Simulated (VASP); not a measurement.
# IrPt3 (Pm-3m) in VASP: single point with r2SCAN

Aim: the single point of IrPt3 with r2SCAN.

All numbers are computed with VASP 6.6.1; they aren't measurements. Logs are shortened: lines on timing, memory, paths and dates and some standing lists are left out, and cuts for length are marked.

## Step 1: The cell of the first run

It takes space group Pm-3m (No. 221, cubic). The conventional cell has a = 3.916 Å, b = 3.916 Å, c = 3.916 Å, α = 90.00°, β = 90.00°, γ = 90.00°. Within 3.6 Å of Ir (site symmetry m-3m) lie 12 Pt at 2.77 Å. Pt (site symmetry 4/mmm) has 4 Ir at 2.77 Å and 8 Pt at 2.77 Å within 3.6 Å.

## Step 2: Single point, r2SCAN

POSCAR reads:

```
IrPt3
1.0
    3.9157780537      0.0000000000      0.0000000000
    0.0000000000      3.9157780537      0.0000000000
    0.0000000000      0.0000000000      3.9157780537
Ir Pt
1 3
Direct
    0.0000000000      0.0000000000      0.0000000000
    0.0000000000      0.5000000000      0.5000000000
    0.5000000000      0.0000000000      0.5000000000
    0.5000000000      0.5000000000      0.0000000000
```

INCAR.step1 reads:

```
SYSTEM = IrPt3
PREC = Accurate ; ENCUT = 630
ISMEAR = 0 ; SIGMA = 0.1
LREAL = .FALSE. ; LASPH = .TRUE.
NELM = 120 ; NBANDS = 44
GGA = PE ; ALGO = Normal
EDIFF = 1E-5 ; LWAVE = .TRUE.
LCHARG = .FALSE. ; GGA_COMPAT = .FALSE.
```

INCAR.step2 reads:

```
SYSTEM = IrPt3
PREC = Accurate ; ENCUT = 630
EDIFF = 1E-6 ; ISMEAR = 0
SIGMA = 0.1 ; LREAL = .FALSE.
LASPH = .TRUE. ; NELM = 120
ALGO = Normal ; ISIF = 2
LWAVE = .FALSE. ; LCHARG = .TRUE.
METAGGA = R2SCAN ; LMIXTAU = .TRUE.
LELF = .TRUE. ; LVHAR = .TRUE.
NBANDS = 44 ; ISTART = 1
GGA_COMPAT = .FALSE.
```

KPOINTS reads:

```
Automatic mesh
0
G
  12 12 12
  0 0 0
```

Potentials or basis: VASP PAW PBE potentials, release 64 (Ir_sv_GW, Pt_sv_GW).

On the command line:

```console
$ cat potpaw_PBE.64/Ir_sv_GW/POTCAR potpaw_PBE.64/Pt_sv_GW/POTCAR > POTCAR
$ cp INCAR.step1 INCAR
$ mpirun -np 1 vasp_std > vasp.out
$ cp INCAR.step2 INCAR
$ mpirun -np 1 vasp_std > vasp.out
```

OUTCAR:

```text
SYSTEM = IrPt3
   PREC = Accurate
   ENCUT = 630
   EDIFF = 1E-6
   ISMEAR = 0
   LREAL = .FALSE.
   LASPH = .TRUE.
   NELM = 120
   ISIF = 2
   METAGGA = R2SCAN
   ISTART = 1

 ion  position               nearest neighbor table
   1  0.000  0.000  0.000-   2 2.77   3 2.77   4 2.77   2 2.77   3 2.77   2 2.77   4 2.77   2 2.77
                             3 2.77   4 2.77   3 2.77   4 2.77
   2  0.000  0.500  0.500-   1 2.77   3 2.77   4 2.77   1 2.77   4 2.77   1 2.77   3 2.77   1 2.77
                             3 2.77   4 2.77   4 2.77   3 2.77
   3  0.500  0.000  0.500-   1 2.77   2 2.77   4 2.77   1 2.77   4 2.77   2 2.77   4 2.77   4 2.77
                             1 2.77   2 2.77   1 2.77   2 2.77
   4  0.500  0.500  0.000-   1 2.77   2 2.77   3 2.77   2 2.77   3 2.77   1 2.77   3 2.77   3 2.77
                             1 2.77   2 2.77   2 2.77   1 2.77

  LATTYP: Found a simple cubic cell.
 ALAT       =     3.9157780537

  Lattice vectors:

 A1 = (   3.9157780537,   0.0000000000,   0.0000000000)
 A2 = (   0.0000000000,   3.9157780537,   0.0000000000)
 A3 = (   0.0000000000,   0.0000000000,   3.9157780537)

Analysis of symmetry for initial positions (statically):
=====================================================================
 Subroutine PRICEL returns:
 Original cell was already a primitive cell.

 Routine SETGRP: Setting up the symmetry group for a
 simple cubic supercell.

 Subroutine GETGRP returns: Found 48 space group operations
 (whereof 48 operations were pure point group operations)
 out of a pool of 48 trial point group operations.

The static configuration has the point symmetry O_h .

Analysis of symmetry for dynamics (positions and initial velocities):
=====================================================================
 Subroutine PRICEL returns:
 Original cell was already a primitive cell.

 Routine SETGRP: Setting up the symmetry group for a
 simple cubic supercell.

 Subroutine GETGRP returns: Found 48 space group operations
 (whereof 48 operations were pure point group operations)
 out of a pool of 48 trial point group operations.

The dynamic configuration has the point symmetry O_h .

 Subroutine INISYM returns: Found 48 space group operations
 (whereof 48 operations are pure point group operations),
 and found     1 'primitive' translations

----------------------------------------------------------------------------------------

                                     Primitive cell

  volume of cell :      60.0419
[... 93 lines left out ...]
   EDIFF  = 0.1E-05   stopping-criterion for ELM
   LREAL  =      F    real-space projection
   EDIFFG = 0.1E-04   stopping-criterion for IOM
   NSW    =      0    number of steps for IOM
   IBRION =     -1    ionic relax: 0-MD 1-quasi-New 2-CG
   NFREE  =      0    steps in history (QN), initial steepest desc. (CG)
   ISIF   =      2    stress and relaxation
   ISYM   =      2    0-nonsym 1-usesym 2-fastsym
   POTIM  = 0.5000    time-step for ionic-motion
   TEBEG  =    0.0;   TEEND  =   0.0 temperature during run
   PSTRESS=    0.0 pullay stress
   NELECT =      71.0000    total number of electrons
   NUPDOWN=      -1.0000    fix difference up-down
   EMIN   =  10.00;   EMAX   =-10.00  energy-range for DOS
   EFERMI =   0.00;   METHOD = LEGACY
   ISMEAR =     0;   SIGMA  =   0.10  broadening in eV -4-tet -1-fermi 0-gaus
   EFERMI_NEDOS =   21; number of points for ismear=-14 and -15
   IALGO  =     38    algorithm
   IMIX   =      4    mixing-type and parameters
     AMIX     =   0.40;   BMIX     =  1.00
     AMIX_MAG =   1.60;   BMIX_MAG =  1.00
  volume/ion in A,a.u.               =      15.01       101.30
  Fermi-wavevector in a.u.,A,eV,Ry     =   1.731183  3.271461 40.776568  2.996993
  Thomas-Fermi vector in A             =   2.805597
   LORBIT       =      0    0 simple, 1 ext, 2 COOP (PROOUT), +10 PAW based schemes
   METAGGA = R2SCAN    functional components
   LHFCALC =     F    Hartree Fock is set to
   AEXX    =    0.0000 exact exchange contribution
   IVDW    =     0    specifies the selected vdW correction
   LEPSILON=     F    determine dielectric tensor
   LRPA    =     F    only Hartree local field effects (RPA)
 non-spin polarized calculation
 Gauss-broadening in eV      SIGMA  =   0.10
  energy-cutoff  :      630.00
  volume of cell :       60.04
 maximum number of plane-waves:      2200
   NGX = 17   NGY = 17   NGZ = 17

 number of electron      71.0000010 magnetization

 Free energy of the ion-electron system (eV)
  ---------------------------------------------------
  ext. energy  EPLUGINS =         0.00000000
  ---------------------------------------------------
  free energy    TOTEN  =      -206.80750149 eV

  energy without entropy =     -206.77793330  energy(sigma->0) =     -206.79271740

 E-fermi :  10.8620     XC(G=0): -15.3549

 val. band max:       10.8593136579   @ k =   0.3333   0.2500   0.0000
 cond. band min:      10.8748454302   @ k =   0.4167   0.1667   0.1667
 fundamental gap:      0.0155317723
 Fermi energy:        10.8620196284

 k-point     1 :       0.0000    0.0000    0.0000
  band No.  band energies     occupation
      1     -90.0636      2.00000
      2     -90.0246      2.00000
      3     -90.0246      2.00000
      4     -83.4857      2.00000
      5     -43.8198      2.00000
      6     -43.8198      2.00000
[... 1117 lines left out ...]
     43      21.6538      0.00000
     44      23.1542      0.00000

 [... further k-points ...]

------------------------ aborting loop because EDIFF is reached ----------------------------------------

  FORCE on cell =-STRESS in cart. coord.  units (eV):
  Direction    XX          YY          ZZ          XY          YZ          ZX
  --------------------------------------------------------------------------------------
  -------------------------------------------------------------------------------------
  Total       -0.3080596     -0.3080596     -0.3080596      0.0000000     -0.0000000      0.0000000
  in kB       -8.2203657     -8.2203657     -8.2203657      0.0000000     -0.0000000      0.0000000
  external PRESSURE =      -8.2203657 kB  Pullay stress =       0.0000000 kB

 VOLUME and BASIS-vectors are now :
 -----------------------------------------------------------------------------
  energy-cutoff  :      630.00
  volume of cell :       60.04
      direct lattice vectors                 reciprocal lattice vectors
     3.915778054  0.000000000  0.000000000     0.255377089  0.000000000  0.000000000
     0.000000000  3.915778054  0.000000000     0.000000000  0.255377089  0.000000000
     0.000000000  0.000000000  3.915778054     0.000000000  0.000000000  0.255377089

 POSITION                                       TOTAL-FORCE (eV/Angst)
 -----------------------------------------------------------------------------------
      0.00000      0.00000      0.00000         0.000000      0.000000      0.000000
      0.00000      1.95789      1.95789         0.000000      0.000000      0.000000
      1.95789      0.00000      1.95789         0.000000      0.000000      0.000000
      1.95789      1.95789      0.00000         0.000000      0.000000      0.000000
 -----------------------------------------------------------------------------------
    total drift:                                0.000000     -0.000000     -0.000000

  FREE ENERGIE OF THE ION-ELECTRON SYSTEM (eV)
  ---------------------------------------------------
  free  energy   TOTEN  =      -206.8075014916 eV

  energy  without entropy=     -206.7779333043  energy(sigma->0) =     -206.79271740
```

OUTCAR.step1:

```text
SYSTEM = IrPt3
   PREC = Accurate
   ENCUT = 630
   ISMEAR = 0
   LREAL = .FALSE.
   LASPH = .TRUE.
[... 1360 lines left out ...]
      0.00000      1.95789      1.95789         0.000000      0.000000      0.000000
      1.95789      0.00000      1.95789         0.000000      0.000000      0.000000
      1.95789      1.95789      0.00000         0.000000      0.000000      0.000000
 -----------------------------------------------------------------------------------
    total drift:                                0.000000     -0.000000     -0.000000

  FREE ENERGIE OF THE ION-ELECTRON SYSTEM (eV)
  ---------------------------------------------------
  free  energy   TOTEN  =       -27.2939726970 eV

  energy  without entropy=      -27.2631441563  energy(sigma->0) =      -27.27855843
```

OSZICAR.step1:

```text
N       E                     dE             d eps       ncg     rms          rms(c)
DAV:   1     0.993414690386E+03    0.99341E+03   -0.56571E+04  7968   0.205E+03
DAV:   2     0.138139936856E+02   -0.97960E+03   -0.95981E+03  8516   0.705E+02
DAV:   3    -0.306866742394E+02   -0.44501E+02   -0.43402E+02  8560   0.139E+02
DAV:   4    -0.314404805046E+02   -0.75381E+00   -0.74954E+00  8116   0.181E+01
DAV:   5    -0.314500090771E+02   -0.95286E-02   -0.95225E-02  8344   0.188E+00    0.129E+02
DAV:   6    -0.276971480798E+02    0.37529E+01   -0.97039E+00  8088   0.187E+01    0.694E+01
DAV:   7    -0.298915344132E+02   -0.21944E+01   -0.20844E+01  7984   0.167E+01    0.233E+01
DAV:   8    -0.272888725229E+02    0.26027E+01   -0.68791E+00  8308   0.168E+01    0.774E+00
DAV:   9    -0.273143127174E+02   -0.25440E-01   -0.76350E-01  7736   0.469E+00    0.272E+00
DAV:  10    -0.272945621436E+02    0.19751E-01   -0.57775E-02  8180   0.163E+00    0.881E-01
DAV:  11    -0.272942476189E+02    0.31452E-03   -0.51357E-03  7804   0.429E-01    0.660E-01
DAV:  12    -0.272940731246E+02    0.17449E-03   -0.19860E-04  8476   0.105E-01    0.163E-01
DAV:  13    -0.272939821703E+02    0.90954E-04   -0.92083E-05  7584   0.550E-02    0.842E-02
DAV:  14    -0.272939726970E+02    0.94733E-05   -0.33229E-05  6300   0.306E-02
   1 F= -.27293973E+02 E0= -.27278558E+02  d E =-.308285E-01
```

Run time: 7.1 min. Hardware: 1 thread of Intel Xeon Platinum 8488C (Sapphire Rapids), shared host; peak memory 0.37 GiB.

What came out:

```yaml
Free_energy: -206.8075 eV
Pressure: -0.8 GPa
Band_gap_on_the_k_mesh: zero (an odd number of electrons rules out a gap without spin polarisation)
```

Caveat: the PAW data sets were made with another functional, which shifts forces and pressure a little; spin-orbit coupling is left out, which moves the levels of the heavy elements.
